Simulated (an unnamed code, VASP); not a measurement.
## HfS2: VASP beside the unnamed code

Wanted: the spread between two codes on one cell, functional and k mesh. The cell is taken from a series of runs on this material, whose earlier steps may have relaxed, scaled, displaced or heated it; both programs get it as it stands.

Program: the unnamed code. Level of theory: plane waves, with VASP 6.6.1 beside it; RPBE. Results are calculated unless marked as measured.

### Step 1. The starting structure

It takes space group P-3m1 (No. 164, trigonal). The conventional cell has a = 3.689 Å, b = 3.689 Å, c = 7.805 Å, α = 90.00°, β = 90.00°, γ = 120.00°. Hf has 6 S at 2.58 Å nearest. Nearest to S lie 3 Hf at 2.58 Å. Farther neighbours and most contacts between anions are not listed.

### Step 2. The unnamed code: zone-centre phonons, RPBE

The unnamed code runs on its default PAW (the set named soft_2) files.

Second derivatives magnify differences that forces hide, and they need a tight electronic threshold.

input.yaml reads:

```yaml
crystal:
  lattice:
    - [3.6890884219, 0.0, 0.0]
    - [-1.844544211, 3.1948442902, 0.0]
    - [0.0, 0.0, 7.8051822306]
  atoms:
    - { symbol: Hf, position: [0.0, 0.0, 0.0] }
    - { symbol: S, position: [0.6666666667, 0.3333333333, 0.8145790318] }
    - { symbol: S, position: [0.3333333333, 0.6666666667, 0.1854209682] }
kpoints:
  mp_grid: { grid: [9, 9, 4] }
hamiltonian:
  xc: rpbe
scf:
  occupations: { method: fixed }
output:
  eigenvalues: true
phonons:
  method: dfpt
  dielectric: true
  rigid_motions: translations
```

Launch:

```bash
$ dft run input.yaml --threads 8 --pin off --max-ram 14336MiB --backend cpu --events-out ev --progress --plain --runs-dir out
```

Numbers of over 12 decimals in the logs are rounded to 6 here.

The program printed:

```text
Engine: dft, x86_64-unknown-linux-gnu
Pseudopotentials: kind: paw
Pseudopotential: Hf, paw, valence charge 26, recommended cutoff 420 eV (normal), Hf.paw
Pseudopotential: S, paw, valence charge 6, recommended cutoff 420 eV (normal), S.paw
Functional definition: RPBE
  parameter kappa = 0.804
  parameter beta = 0.066725
  exchange = rpbe_x(kappa = kappa, mu = beta*pi^2/3)
  correlation = pbe_c(beta = beta)
Crystal: 3 atoms, lattice volume = 91.992 Å³
Basis set: ecut = 420 eV, 1779 PW (Γ), exchange–correlation on 50×50×108 points (8 copies of the dense FFT grid, shifted against one another)
Bands: 23, of which v1, the nominal top of the filled ones, is band 19 counted from 1 (18 counted from 0)
Symmetry: 12 space group operations
k-points: 95 of 324 (irreducible under 2 space group operations, time reversal used)
Non-local potential: Hf, projectors of the file, l = 0: 3, l = 1: 2, l = 2: 2, l = 3: 3
Non-local potential: S, projectors of the file, l = 0: 2, l = 1: 2, l = 2: 2
PAW form: soft (Blöchl's): semilocal exchange-correlation on the pseudo side does not see the compensation charge
PAW frozen core: Hf, regenerated for the run's functional, and the local potential with it (the file was generated under x = pbe(κ = 0.804, μ = 0.219515), c = pbe(β = 0.066725))
PAW frozen core: S, regenerated for the run's functional, and the local potential with it (the file was generated under x = pbe(κ = 0.804, μ = 0.219515), c = pbe(β = 0.066725))
PAW one-centre angular grid: Hf, 590 points (default); XC on 64 Gauss nodes
PAW one-centre angular grid: S, 110 points (default); XC on 64 Gauss nodes
Initial density: superposition of atomic densities (neutral atoms: chi_scale 0, normalization atom), corrected by the library's trained network
Initial wavefunctions: pseudopotential atomic-orbital guess
Functional: x = rpbe, c = pbe(β = 0.066725)
SCF iter   1: F=—  HF=-17549.663533 eV  |F-HF|=—  |Δ(HF+E_count)|=         —  Δρ=2.38e-3  dr2=8.15e-3  ethr=1.77e-3  ⟨swp⟩=5.0  Hψ=8447  notcnv=0  defer=165
preconditioner: auto → Resta (q_TF=auto, 2.354 Å⁻¹)  ε∞=4.3  [insulator: Δε(μ)=1.446 eV  Ē_g=11.707 eV  n_scr=22 (ndim 8)  ℏωp=21.2 eV  f_vac=0.303  ε∞_Penn≈4.3]
SCF iter   2: F=—  HF=-17549.661817 eV  |F-HF|=—  |Δ(HF+E_count)|=   1.72e-3  Δρ=1.30e-3  dr2=1.39e-3  ethr=2.14e-5  ⟨swp⟩=2.0  Hψ=4527  notcnv=0  defer=187
SCF iter   3: F=—  HF=-17549.661634 eV  |F-HF|=—  |Δ(HF+E_count)|=   1.83e-4  Δρ=3.64e-4  dr2=2.34e-4  ethr=3.65e-6  ⟨swp⟩=2.0  Hψ=2938  notcnv=0  defer=187
SCF iter   4: F=—  HF=-17549.661438 eV  |F-HF|=—  |Δ(HF+E_count)|=   1.96e-4  Δρ=8.98e-5  dr2=1.58e-5  ethr=6.15e-7  ⟨swp⟩=2.1  Hψ=2926  notcnv=0  defer=166
SCF iter   5: F=—  HF=-17549.661407 eV  |F-HF|=—  |Δ(HF+E_count)|=   3.06e-5  Δρ=7.82e-5  dr2=7.08e-6  ethr=4.15e-8  ⟨swp⟩=2.2  Hψ=4006  notcnv=0  defer=75
SCF iter   6: F=—  HF=-17549.661394 eV  |F-HF|=—  |Δ(HF+E_count)|=   1.35e-5  Δρ=1.96e-5  dr2=7.19e-7  ethr=1.86e-8  ⟨swp⟩=2.1  Hψ=3999  notcnv=0  defer=27
SCF iter   7: F=—  HF=-17549.661395 eV  |F-HF|=—  |Δ(HF+E_count)|=   1.50e-6  Δρ=5.87e-6  dr2=4.86e-8  ethr=1.89e-9  ⟨swp⟩=2.3  Hψ=3642  notcnv=0  defer=3
SCF iter   8: F=—  HF=-17549.661395 eV  |F-HF|=—  |Δ(HF+E_count)|=   1.52e-8  Δρ=1.80e-6  dr2=6.58e-9  ethr=1.28e-10  ⟨swp⟩=2.8  Hψ=4232  notcnv=0  defer=5
SCF iter   9: F=—  HF=-17549.661395 eV  |F-HF|=—  |Δ(HF+E_count)|=  7.71e-10  Δρ=5.21e-7  dr2=5.33e-10  ethr=1.73e-11  ⟨swp⟩=2.0  Hψ=2769  notcnv=0  defer=5
SCF iter  10: F=-17549.661395 eV  HF=-17549.661395 eV  |F-HF|=0.00e0  |Δ(HF+E_count)|=  2.62e-10  Δρ=1.10e-7  dr2=1.14e-11  ethr=1.00e-12  ⟨swp⟩=9.7  Hψ=14404  notcnv=0
SCF 1 converged in 10 iterations: F = -17549.661395 eV  dr2 = 1.14e-11
  greatest PAW one-centre occupation: 0.999 electrons in one spin orbital (limit 2), on the Hf atom at site 0 (counted from 0), in its partial waves of l = 0
NSCF: frozen V_eff on 4 k-points
DFPT response loops at Γ: preconditioner auto → none (the input reference at scf.mixing.eps_inf says where Resta's filter doesn't serve); β = 0.50; Broyden in place of MSR1
── the response to a field inside a basis, on 12×12×6 k-points: an SCF that follows is theirs, and a resumed run solves both again ──
Bands: 20, of which v1, the nominal top of the filled ones, is band 19 counted from 1 (18 counted from 0)
k-points: 234 of 864 (irreducible under 4 space group operations)
Initial density: handed on by an earlier stage of this run
Initial wavefunctions: pseudopotential atomic-orbital guess (no wavefunctions were taken with the density)
Eigensolver: Dense (234 Hₖ)
SCF iter   1: F=—  HF=-17549.656712 eV  |F-HF|=—  |Δ(HF+E_count)|=         —  Δρ=1.15e-4  dr2=3.21e-6  ethr=1.00e-1
preconditioner: auto → Resta (q_TF=auto, 2.354 Å⁻¹)  ε∞=5.4  [insulator: Δε(μ)=1.491 eV  Ē_g=10.134 eV  n_scr=22 (ndim 8)  ℏωp=21.2 eV  f_vac=0.305  ε∞_Penn≈5.4]
SCF iter   2: F=—  HF=-17549.656713 eV  |F-HF|=—  |Δ(HF+E_count)|=   1.34e-6  Δρ=6.89e-5  dr2=1.76e-6  ethr=8.44e-9
SCF iter   3: F=—  HF=-17549.656714 eV  |F-HF|=—  |Δ(HF+E_count)|=   1.04e-6  Δρ=3.54e-5  dr2=2.68e-7  ethr=4.64e-9
SCF iter   4: F=-17549.656715 eV  HF=-17549.656715 eV  |F-HF|=2.79e-8  |Δ(HF+E_count)|=   5.44e-7  Δρ=7.86e-6  dr2=1.80e-8  ethr=7.05e-10
SCF 1 converged in 4 iterations: F = -17549.656715 eV  dr2 = 1.80e-8
DFPT response loops at Γ: mixed as the last ones told, above
WARN: field response: ε∞ stands inside a basis, on 12×12×6 points; the force constants stand on the 9×9×4 k-mesh, whose period is 13.94 times the interband length at k = (0.0000, 0.0000, 0.0000), direct gap 2.155 eV, under 14: take them and everything formed from them as unconverged, and compare with a denser kpoints.mp_grid
SCF converged after 10 iterations
Free energy (F): -17549.661395 eV
Harris-Foulkes:  -17549.661395 eV  (|F-HF|=0.00e0)
Internal energy: -17549.661395 eV  (E = F + TS)
E sigma→0 (E₀):  -17549.661395 eV
Fermi energy:    4.802896 eV
--- Per-component energies (eV) ---
  E_band       = -365.765324
  E_kinetic    = 631.380104
  E_local      = -11000.968441  (includes V_loc(G=0)·N_el)
  E_nonlocal   = -1189.720852
  E_hartree    = 5107.291499
  E_xc         = -494.061316
  E_vxc        = -439.186632  (∫ρ·V_xc dr)
  E_paw        = -8145.353213  (= ΣΔE_a)
  E_vpaw       = 1418.147539  (= ΣTr[D̂ρ^β])
  E_aug_tail   = 0.000002  (compensation charges beyond the density's cutoff)
  E_ewald      = -2457.970065
  E_core_change = -0.259113  (= ΣΔE_core)
  E_smearing   = -0.000000  (= −TS)
  E_closure    = 0.000000  (closes the sum)
  Σ components = -17549.661395   (vs F -17549.661395, Δ=0.00e0)
--- Band table (eV; the first three rows and the last of 95) ---
  k-point 0: bands = [... 15 lower, 2.2765, 4.2017, 4.8029, 4.8029, 6.9575, 6.9575, 7.6499, 9.8907]
  k-point 1: bands = [... 15 lower, 2.2768, 4.0802, 4.8018, 4.8018, 6.9571, 6.9571, 7.7108, 10.2566]
  k-point 2: bands = [... 15 lower, 2.2770, 3.9623, 4.8007, 4.8007, 6.9567, 6.9567, 7.7614, 10.4879]
  k-point 94: bands = [... 15 lower, 2.4011, 2.7433, 2.9289, 3.9346, 7.4526, 7.7789, 8.9254, 10.0517]
--- Phonons (Γ-DFPT): 4 representative perturbations + reference, on 95 of 324 k-points (Σ response iterations 16) ---
  k mesh reduced under 2 symmetry operations, with k and −k counted as one. Each operation leaves every solved perturbation unchanged. A smaller set is not considered because the run solves the response to a homogeneous field
  ASR residual: 7.212e-5 → 0.000e0 eV/Å²; symmetrization residual: 2.555e-5 eV/Å²
  ASR residual per site (eV/Å²): 7.21e-5 6.18e-5 6.18e-5
  Γ frequencies (cm⁻¹): 0.00 0.00 0.00 135.11 135.11 244.32 244.32 299.81 308.32
  ε∞ (high-frequency dielectric tensor):
        7.340697    -0.000000    -0.000000
       -0.000000     7.340697    -0.000000
       -0.000000    -0.000000     2.495270
  ε⁰ (static dielectric tensor: ions relaxed, cell fixed):
       34.669718     0.000000    -0.000000
        0.000000    34.669718    -0.000000
       -0.000000    -0.000000     2.636885
  ε⁰ − ε∞ (ionic part):
       27.329021     0.000000    -0.000000
        0.000000    27.329021    -0.000000
       -0.000000    -0.000000     0.141615
  softest optical mode at Γ: 135.11 cm⁻¹; the repairs (sum rule, projections) moved no ω² at Γ by more than (1.57 cm⁻¹)²
  Born effective charges Z* (e; rows j = field, columns β = displacement):
    site 0:
         6.63303   -0.00000    0.00000
        -0.00000    6.63303   -0.00000
        -0.00000   -0.00000    1.05953
    site 1:
        -3.31651    0.00000   -0.00000
         0.00000   -3.31651    0.00000
         0.00000    0.00000   -0.52977
    site 2:
        -3.31651    0.00000   -0.00000
         0.00000   -3.31651    0.00000
         0.00000    0.00000   -0.52977
  Z* charge neutrality: 2.135e-3 e pre-enforcement
  solved inside a basis spanned on kpoints, on 12×12×6 k-points, its susceptibility summed on 16×16×6: ε∞ is read to err by 2.4e-2, Z* by 3.5e-2 e (field_mesh: kpoints solves on kpoints); Z* is corrected for what the basis lacks
  optical modes at Γ without the LO–TO term, one row a degenerate level:
      ω (cm⁻¹)  modes    IR ((D/Å)²/amu)
        135.11      2            43.0348
        244.32      2             0.0000
        299.81      1             0.5490
        308.32      1             0.0000
  optical modes at Γ + LO–TO along q̂ = [1.0000, 0.0000, 0.0000]:
      ω (cm⁻¹)  modes    IR ((D/Å)²/amu)
        135.11      1            21.5174
        244.32      2             0.0000
[...]
optical modes at Γ + LO–TO along q̂ = [0.0000, 1.0000, 0.0000]:
      ω (cm⁻¹)  modes    IR ((D/Å)²/amu)
[...]
244.32      2             0.0000
        293.63      1            21.5174
        299.81      1             0.5490
        308.32      1             0.0000
  optical modes at Γ + LO–TO along q̂ = [0.0000, 0.0000, 1.0000]:
      ω (cm⁻¹)  modes    IR ((D/Å)²/amu)
        135.11      2            43.0348
        244.32      2             0.0000
        308.20      1             0.5490
        308.32      1             0.0000
```

Wall time 20 s (8 threads of AMD EPYC 9R45 (Zen 5), shared host); peak memory 1.6 GiB.

In the SCF lines HF is the Harris–Foulkes energy and dr2 the Hartree energy of the density residual, in eV; the loop may stop once dr2 is under the threshold and the program's other checks hold. Hψ counts applications of the Hamiltonian.

[end of part 1 of 3]

[Lines on the potential files, build, host, timing and source positions are cut from VASP's logs without a mark.]

[Logs are printed without paths, hosts, clocks, repeated set-up lines and the standing remarks that a program may print on its own settings, such as how far it seeks lower states.]

[Hosts, paths, dates, database ids (printed as entryN), source tags and the programs' standing remarks are cut or masked in the printed files.]

[VASP runs that did not converge can be left out without a line of their own.]
